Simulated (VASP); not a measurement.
Here is a VASP 6.6.1 calculation.

Contents of POSCAR:

```
Si
1.0
   -1.6376895151      1.6376895151      1.3290740111
    1.6376895151     -1.6376895151      1.3290740111
    1.6376895151      1.6376895151     -1.3290740111
Si
1
Direct
    0.0000000000      0.0000000000      0.0000000000
```

INCAR.step1

```
SYSTEM = Si
ALGO = Normal ; EDIFF = 1E-5
ENCUT = 520 ; GGA = PE
ISIF = 2 ; ISMEAR = -1
LASPH = .True. ; LCHARG = .False.
LREAL = .False. ; LWAVE = .True.
NBANDS = 8 ; NELM = 60
PREC = Accurate ; SIGMA = 0.05
```

INCAR.step2

```
SYSTEM = Si
ALGO = Normal ; EDIFF = 1E-6
ENCUT = 520 ; GGA = PE
HFSCREEN = 0.2079 ; ISIF = 2
ISMEAR = -1 ; ISTART = 1
LASPH = .True. ; LCHARG = .False.
LHFCALC = .True. ; LREAL = .False.
LWAVE = .False. ; NBANDS = 8
NELM = 60 ; PREC = Accurate
PRECFOCK = Normal ; SIGMA = 0.05
```

KPOINTS

```
k-points
0
Gamma
  8 8 8
  0 0 0
```

Potentials or basis: VASP PAW PBE potentials, release 64 (Si).

The run is started by

```sh
$ cat potpaw_PBE.64/Si/POTCAR > POTCAR
$ cp INCAR.step1 INCAR
$ mpirun -np 1 vasp_std > vasp.out
$ cp INCAR.step2 INCAR
$ mpirun -np 1 vasp_std > vasp.out
```

(1) What does it give for the band gap on the k mesh?

(2) Predict the pressure.

Answers

(1) zero (band 2 reaches 20.76 eV, above the bottom of band 3 at 7.21 eV).

(2) -0.4 GPa.

Caveat: the k points lie up to 0.38 Å⁻¹ apart; the PAW data sets were made with another functional, which shifts forces and pressure a little.

Timing: the HSE06 single point behind this needed 15 min of wall time on one MPI rank of AMD EPYC 7R43 (Zen 3). The host was shared with other jobs.
